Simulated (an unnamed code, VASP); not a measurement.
## NiO in two plane-wave programs

One calculation is typed for both programs; each brings its own data sets. How far apart do they land? The cell is taken from a series of runs on this material, whose earlier steps may have relaxed, scaled, displaced or heated it; both programs get it as it stands.

Main program and level: unnamed code; plane waves, with VASP 6.6.1 beside it; LDA, DFT+U.

### Step 1. Set-up

Symmetry: Fm-3m, No. 225, cubic system. Conventional cell: a = 4.172 Å, b = 4.172 Å, c = 4.172 Å, α = 90.00°, β = 90.00°, γ = 90.00°. Nearest to Ni lie 6 O at 2.09 Å. O has 6 Ni at 2.09 Å nearest. Farther neighbours and most contacts between anions are not listed.

### Step 2. The unnamed code: single point, LDA, DFT+U, pair 1

The unnamed code runs on its default PAW (the set named soft_2) files.

A single point takes one fixed geometry, so differences don't come from the geometry; what else differs is listed under the comparison.

File input.yaml:

```yaml
crystal:
  lattice:
    - [0.0, -2.085901641, -2.085901641]
    - [-2.085901641, 0.0, -2.085901641]
    - [2.085901641, 2.085901641, -4.171803282]
  atoms:
    - { symbol: Ni, position: [0.5, 0.5, 0.5], spin: 2.0 }
    - { symbol: Ni, position: [0.0, 0.0, 0.0], spin: 2.0 }
    - { symbol: O, position: [0.75, 0.75, 0.75] }
    - { symbol: O, position: [0.25, 0.25, 0.25] }
magnetization:
  spin_polarized: true
kpoints:
  mp_grid: { grid: [9, 9, 9] }
hamiltonian:
  xc: lda
  hubbard:
    sites:
      - { species: Ni, l: d, u_eff: 8.4 }
      - { site: 0, l: d, u_eff: 8.4, starting_ns: [{ spin: up, occupation_matrix: ni1_major }, { spin: down, occupation_matrix: ni1_minor }] }
      - { site: 1, l: d, u_eff: 8.4, starting_ns: [{ spin: up, occupation_matrix: ni1_major }, { spin: down, occupation_matrix: ni1_minor }] }
    projectors: ortho-atomic
    occupation_matrices:
      ni1_major:
        matrix:
          - [0.998, 0.0, 0.0, 0.0, 0.0]
          - [0.0, 0.999, 0.0, 0.0, 0.0]
          - [0.0, 0.0, 0.999, 0.0, 0.0]
          - [0.0, 0.0, 0.0, 0.998, 0.0]
          - [0.0, 0.0, 0.0, 0.0, 0.999]
      ni1_minor:
        matrix:
          - [0.138, 0.0, 0.0, 0.0, 0.0]
          - [0.0, 0.997, 0.0, 0.0, 0.0]
          - [0.0, 0.0, 0.997, 0.0, 0.0]
          - [0.0, 0.0, 0.0, 0.138, 0.0]
          - [0.0, 0.0, 0.0, 0.0, 0.997]
scf:
  occupations: { method: fermi_dirac, width: 0.05 }
output:
  eigenvalues: true
```

Launch:

```sh
$ dft run input.yaml --threads 4 --pin off --max-ram 8192MiB --backend cpu --events-out ev --progress --plain --runs-dir out
```

Numbers of over 12 decimals in the logs are rounded to 6 here.

What it wrote:

```text
Engine: dft, aarch64-unknown-linux-gnu
Pseudopotentials: kind: paw
Pseudopotential: Ni, paw, valence charge 18, recommended cutoff 420 eV (normal), Ni.paw
Pseudopotential: O, paw, valence charge 6, recommended cutoff 420 eV (normal), O.paw
Functional definition: SPW92
  exchange = slater_x
  correlation = pw_c
Crystal: 4 atoms, lattice volume = 36.303 Å³
Basis set: ecut = 420 eV, 683 PW (Γ)
Bands: 32, of which v1, the nominal top of the filled ones, is band 24 counted from 1 (23 counted from 0)
Symmetry: 24 space group operations
Space group: Fm-3m (ITA 225), of the structure as read, at distance tolerance 3.3e-5 Å
Magnetic group: BNS 225.116 (UNI 1618), of the structure as read, at distance tolerance 3.3e-5 Å
k-points: 85 of 729
Non-local potential: Ni, projectors of the file, l = 0: 3, l = 1: 2, l = 2: 3, l = 3: 1
Non-local potential: O, projectors of the file, l = 0: 2, l = 1: 2, l = 2: 1
PAW form: soft (Blöchl's): semilocal exchange-correlation on the pseudo side does not see the compensation charge
PAW frozen core: Ni, regenerated for the run's functional, and the local potential with it (the file was generated under x = pbe(κ = 0.804, μ = 0.219515), c = pbe(β = 0.066725))
PAW frozen core: O, regenerated for the run's functional, and the local potential with it (the file was generated under x = pbe(κ = 0.804, μ = 0.219515), c = pbe(β = 0.066725))
PAW one-centre angular grid: Ni, 590 points (default); XC on 64 Gauss nodes
PAW one-centre angular grid: O, 110 points (default); XC on 64 Gauss nodes
Initial density: superposition of atomic densities (chi_scale 0.1, normalization cell, long waves kept (reshape's long-wave potential 0.00 eV rms))
Starting moments: Σ|m| = 4 μB on 2 of 4 sites
Initial wavefunctions: pseudopotential atomic-orbital guess
Functional: x = slater, c = lda
SCF iter   1: F=—  HF=-12652.185678 eV  |F-HF|=—  |Δ(HF+E_count)|=         —  Δρ=1.65e-1 (↑6.78e-2 ↓1.65e-1)  dr2=1.17e1  dr2_m=1.14e0  M=3.754 μB ∫|m|=3.756 μB  β_m=0.30  ethr=3.10e-3  ⟨swp⟩=5.5  Hψ=19633  notcnv=0  defer=2
preconditioner: auto → Kerker (q_TF=auto, 2.858 Å⁻¹)  [metal: Δε(μ)=0.018 eV  Ē_g=15.880 eV  σ=0.050 eV  W_gap=0.09  n_scr=16 (ndim 8)  ℏωp=34.9 eV  f_vac=0.000  D(μ)=1.58/eV (n_scr^D=16)]
spin=Collinear: Kerker preconditioning applied to the charge; magnetization (m = ρ↑ − ρ↓) channel mixes plain (no charge-response kernel on spin).
SCF iter   2: F=—  HF=-12650.606426 eV  |F-HF|=—  |Δ(HF+E_count)|=    1.58e0  Δρ=7.65e-2 (↑3.20e-2 ↓7.65e-2)  dr2=8.14e-1  dr2_m=5.33e-1  M=4.000 μB ∫|m|=4.005 μB  β_m=1.00  ethr=3.10e-3  ⟨swp⟩=3.0  Hψ=12165  notcnv=0  defer=342
preconditioner: auto → none  [insulator: Δε(μ)=1.418 eV  Ē_g=15.597 eV  σ=0.050 eV  W_gap=1.00  n_scr=16 (ndim 8)  ℏωp=34.9 eV  f_vac=0.000  D(μ)=0.00/eV (n_scr^D=0)  ε∞_Penn≈6.0]
SCF iter   3: F=—  HF=-12650.536145 eV  |F-HF|=—  |Δ(HF+E_count)|=   7.03e-2  Δρ=2.79e-2 (↑2.79e-2 ↓2.62e-2)  dr2=2.86e-1  dr2_m=3.37e-3  M=4.000 μB ∫|m|=4.010 μB  β_m=1.00  ethr=1.70e-3  ⟨swp⟩=2.0  Hψ=7326  notcnv=0  defer=509
SCF iter   4: F=—  HF=-12650.577983 eV  |F-HF|=—  |Δ(HF+E_count)|=   4.18e-2  Δρ=8.28e-3 (↑7.76e-3 ↓8.28e-3)  dr2=1.53e-2  dr2_m=2.25e-3  M=4.000 μB ∫|m|=4.013 μB  β_m=0.30  ethr=5.95e-4  ⟨swp⟩=2.3  Hψ=8278  notcnv=0  defer=509
Mixer restart at iter 4: flushing history
spin-set hold released at iteration 4 (site moments contracting): the magnetisation degrees of freedom join the quasi-Newton model from the next iteration; the mixer history was flushed
SCF iter   5: F=—  HF=-12650.663539 eV  |F-HF|=—  |Δ(HF+E_count)|=   8.56e-2  Δρ=6.72e-3 (↑5.14e-3 ↓6.72e-3)  dr2=6.39e-3  dr2_m=2.16e-3  M=4.000 μB ∫|m|=4.013 μB  β_m=0.65  ethr=3.18e-5  ⟨swp⟩=2.0  Hψ=9111  notcnv=0  defer=502
SCF iter   6: F=—  HF=-12650.768293 eV  |F-HF|=—  |Δ(HF+E_count)|=   1.05e-1  Δρ=6.45e-3 (↑5.75e-3 ↓6.45e-3)  dr2=4.16e-2  dr2_m=1.09e-4  M=4.000 μB ∫|m|=4.011 μB  β_m=0.51  ethr=1.33e-5  ⟨swp⟩=2.3  Hψ=10012  notcnv=0  defer=502
SCF iter   7: F=—  HF=-12650.758274 eV  |F-HF|=—  |Δ(HF+E_count)|=   1.00e-2  Δρ=2.30e-3 (↑6.69e-4 ↓2.30e-3)  dr2=2.34e-3  dr2_m=2.64e-4  M=4.000 μB ∫|m|=4.012 μB  β_m=0.56  ethr=1.33e-5  ⟨swp⟩=2.2  Hψ=10022  notcnv=0  defer=504
SCF iter   8: F=—  HF=-12650.758044 eV  |F-HF|=—  |Δ(HF+E_count)|=   2.31e-4  Δρ=6.12e-4 (↑5.03e-4 ↓6.12e-4)  dr2=1.64e-4  dr2_m=4.20e-5  M=4.000 μB ∫|m|=4.012 μB  β_m=0.52  ethr=4.87e-6  ⟨swp⟩=2.0  Hψ=8459  notcnv=0  defer=531
SCF iter   9: F=—  HF=-12650.757988 eV  |F-HF|=—  |Δ(HF+E_count)|=   5.61e-5  Δρ=2.48e-4 (↑1.17e-4 ↓2.48e-4)  dr2=5.60e-6  dr2_m=1.09e-5  M=4.000 μB ∫|m|=4.012 μB  β_m=0.76  ethr=3.42e-7  ⟨swp⟩=2.1  Hψ=8368  notcnv=0  defer=531
SCF iter  10: F=—  HF=-12650.757996 eV  |F-HF|=—  |Δ(HF+E_count)|=   8.49e-6  Δρ=8.82e-5 (↑4.39e-5 ↓8.82e-5)  dr2=8.27e-7  dr2_m=1.37e-6  M=4.000 μB ∫|m|=4.011 μB  β_m=0.88  ethr=1.17e-8  ⟨swp⟩=2.1  Hψ=7262  notcnv=0  defer=531
iter 11 met the thresholds in force, and the SCF goes on: an eigenvalue changes by 0.08 meV, over its tolerance of 0.06 meV (output.eigenvalues, Limitations)
SCF iter  11: F=-12650.757997 eV  HF=-12650.757997 eV  |F-HF|=3.59e-9  |Δ(HF+E_count)|=   6.79e-7  Δρ=4.31e-6 (↑4.30e-6 ↓4.31e-6)  dr2=7.75e-9  dr2_m=3.90e-9  M=4.000 μB ∫|m|=4.011 μB  β_m=0.94  ethr=2.08e-10  ⟨swp⟩=7.1  Hψ=21390  notcnv=0
SCF iter  12: F=-12650.757997 eV  HF=-12650.757997 eV  |F-HF|=1.09e-11  |Δ(HF+E_count)|=   1.44e-9  Δρ=5.88e-7 (↑5.88e-7 ↓4.97e-7)  dr2=5.54e-11  dr2_m=8.03e-11  M=4.000 μB ∫|m|=4.011 μB  ethr=1.61e-11  ⟨swp⟩=1.3  Hψ=13624  notcnv=0
SCF 1 converged in 12 iterations: F = -12650.757997 eV  dr2 = 5.54e-11
  greatest PAW one-centre occupation: 1.003 electrons in one spin orbital (limit 2), on the Ni atom at site 1 (counted from 0), in its partial waves of l = 1
SCF converged after 12 iterations
an eigenvalue changed by more than its tolerance at an iteration that met the thresholds in force, so the SCF went on 1 time: the last check found none over its tolerance
Magnetization: 4.0000 μB (26.0000 up, 22.0000 down)
Absolute magnetization: 4.0094 μB (∫|ρ↑−ρ↓|, with the PAW one-centre terms)
Spin contamination: 0.0032 ħ² per cell (⟨S²⟩ above its minimum at these occupations)
Per-site moments (μB) at R_I (Å): [(1.730125, 0.860434), (1.730125, 0.860434), (0.192124, 0.860434), (0.192124, 0.860434)]
Free energy (F): -12650.757997 eV
Harris-Foulkes:  -12650.757997 eV  (|F-HF|=1.09e-11)
Internal energy: -12650.757997 eV  (E = F + TS)
E sigma→0 (E₀):  -12650.757997 eV
Fermi energy:    14.563743 eV
--- Per-component energies (eV) ---
  E_band       = -742.044839
  E_kinetic    = 898.656434
  E_local      = -7958.259878  (includes V_loc(G=0)·N_el)
  E_nonlocal   = 1386.558120
  E_hartree    = 3257.300630
  E_xc         = -309.255909
  E_vxc        = -399.036233  (∫ρ·V_xc dr)
  E_hubbard    = 2.125453  (on-site DFT+U / exact-exchange correction)
  E_vhub       = -65.130398  (the Hubbard potential's part of the band-sum identity)
  E_paw        = -3419.353478  (= ΣΔE_a)
  E_vpaw       = -1119.441330  (= ΣTr[D̂ρ^β])
  E_aug_tail   = 0.006369  (compensation charges beyond the density's cutoff)
  E_ewald      = -6509.597821
  E_core_change = 1.062084  (= ΣΔE_core)
  E_smearing   = -0.000000  (= −TS)
  E_closure    = 0.000000  (closes the sum)
  Σ components = -12650.757997   (vs F -12650.757997, Δ=0.00e0)
--- Specified on-site occupations, and those of the state reported ---
  electrons in the specified blocks: 16.5200 specified, 16.5194 found
  site 1 (l=d) ↓: largest change of an orbital's occupation 0.0003; electrons 3.2670 specified, 3.2671 found; spectral distance 0.0007
  site 0 (l=d) ↓: largest change of an orbital's occupation 0.0003; electrons 3.2670 specified, 3.2671 found; spectral distance 0.0007
  site 0 (l=d) ↑: largest change of an orbital's occupation 0.0001; electrons 4.9930 specified, 4.9926 found; spectral distance 0.0002
  site 1 (l=d) ↑: largest change of an orbital's occupation 0.0001; electrons 4.9930 specified, 4.9926 found; spectral distance 0.0002
--- Band table (eV; the first three rows and the last of 170) ---
  k-point 0 ↑: bands = [... 20 lower, 9.3820, 11.6803, 11.6803, 11.6803, 13.3555, 13.3555, 15.7023, 19.5695, ... 4 higher]
  k-point 1 ↑: bands = [... 20 lower, 9.3798, 11.4584, 11.7387, 11.7387, 13.3089, 13.3089, 15.9613, 19.5654, ... 4 higher]
  k-point 2 ↑: bands = [... 20 lower, 9.3895, 10.9454, 11.9026, 11.9026, 13.1750, 13.1750, 16.5905, 19.5004, ... 4 higher]
  k-point 84 ↓: bands = [... 20 lower, 10.5069, 10.5467, 16.5680, 16.6257, 17.2491, 17.3546, 23.0347, 23.2029, ... 4 higher]
Occupation matrices written to <dir>
```

Elapsed: 3.6 s, on 4 threads of Arm Neoverse V2, shared host; peak memory 0.44 GiB.

Reading the cycles: dr2 is the Hartree energy of the density residual (eV), the measure of convergence; HF is the Harris–Foulkes estimate of the energy, which meets the free energy F at convergence.

[end of part 1 of 3]

[Lines on the potential files, build, host, timing and source positions are cut from VASP's logs without a mark.]

[Logs are printed without paths, hosts, clocks, repeated set-up lines and the standing remarks that a program may print on its own settings, such as how far it seeks lower states.]

[Hosts, paths, dates, database ids (printed as entryN), source tags and the programs' standing remarks are cut or masked in the printed files.]

[VASP runs that did not converge can be left out without a line of their own.]
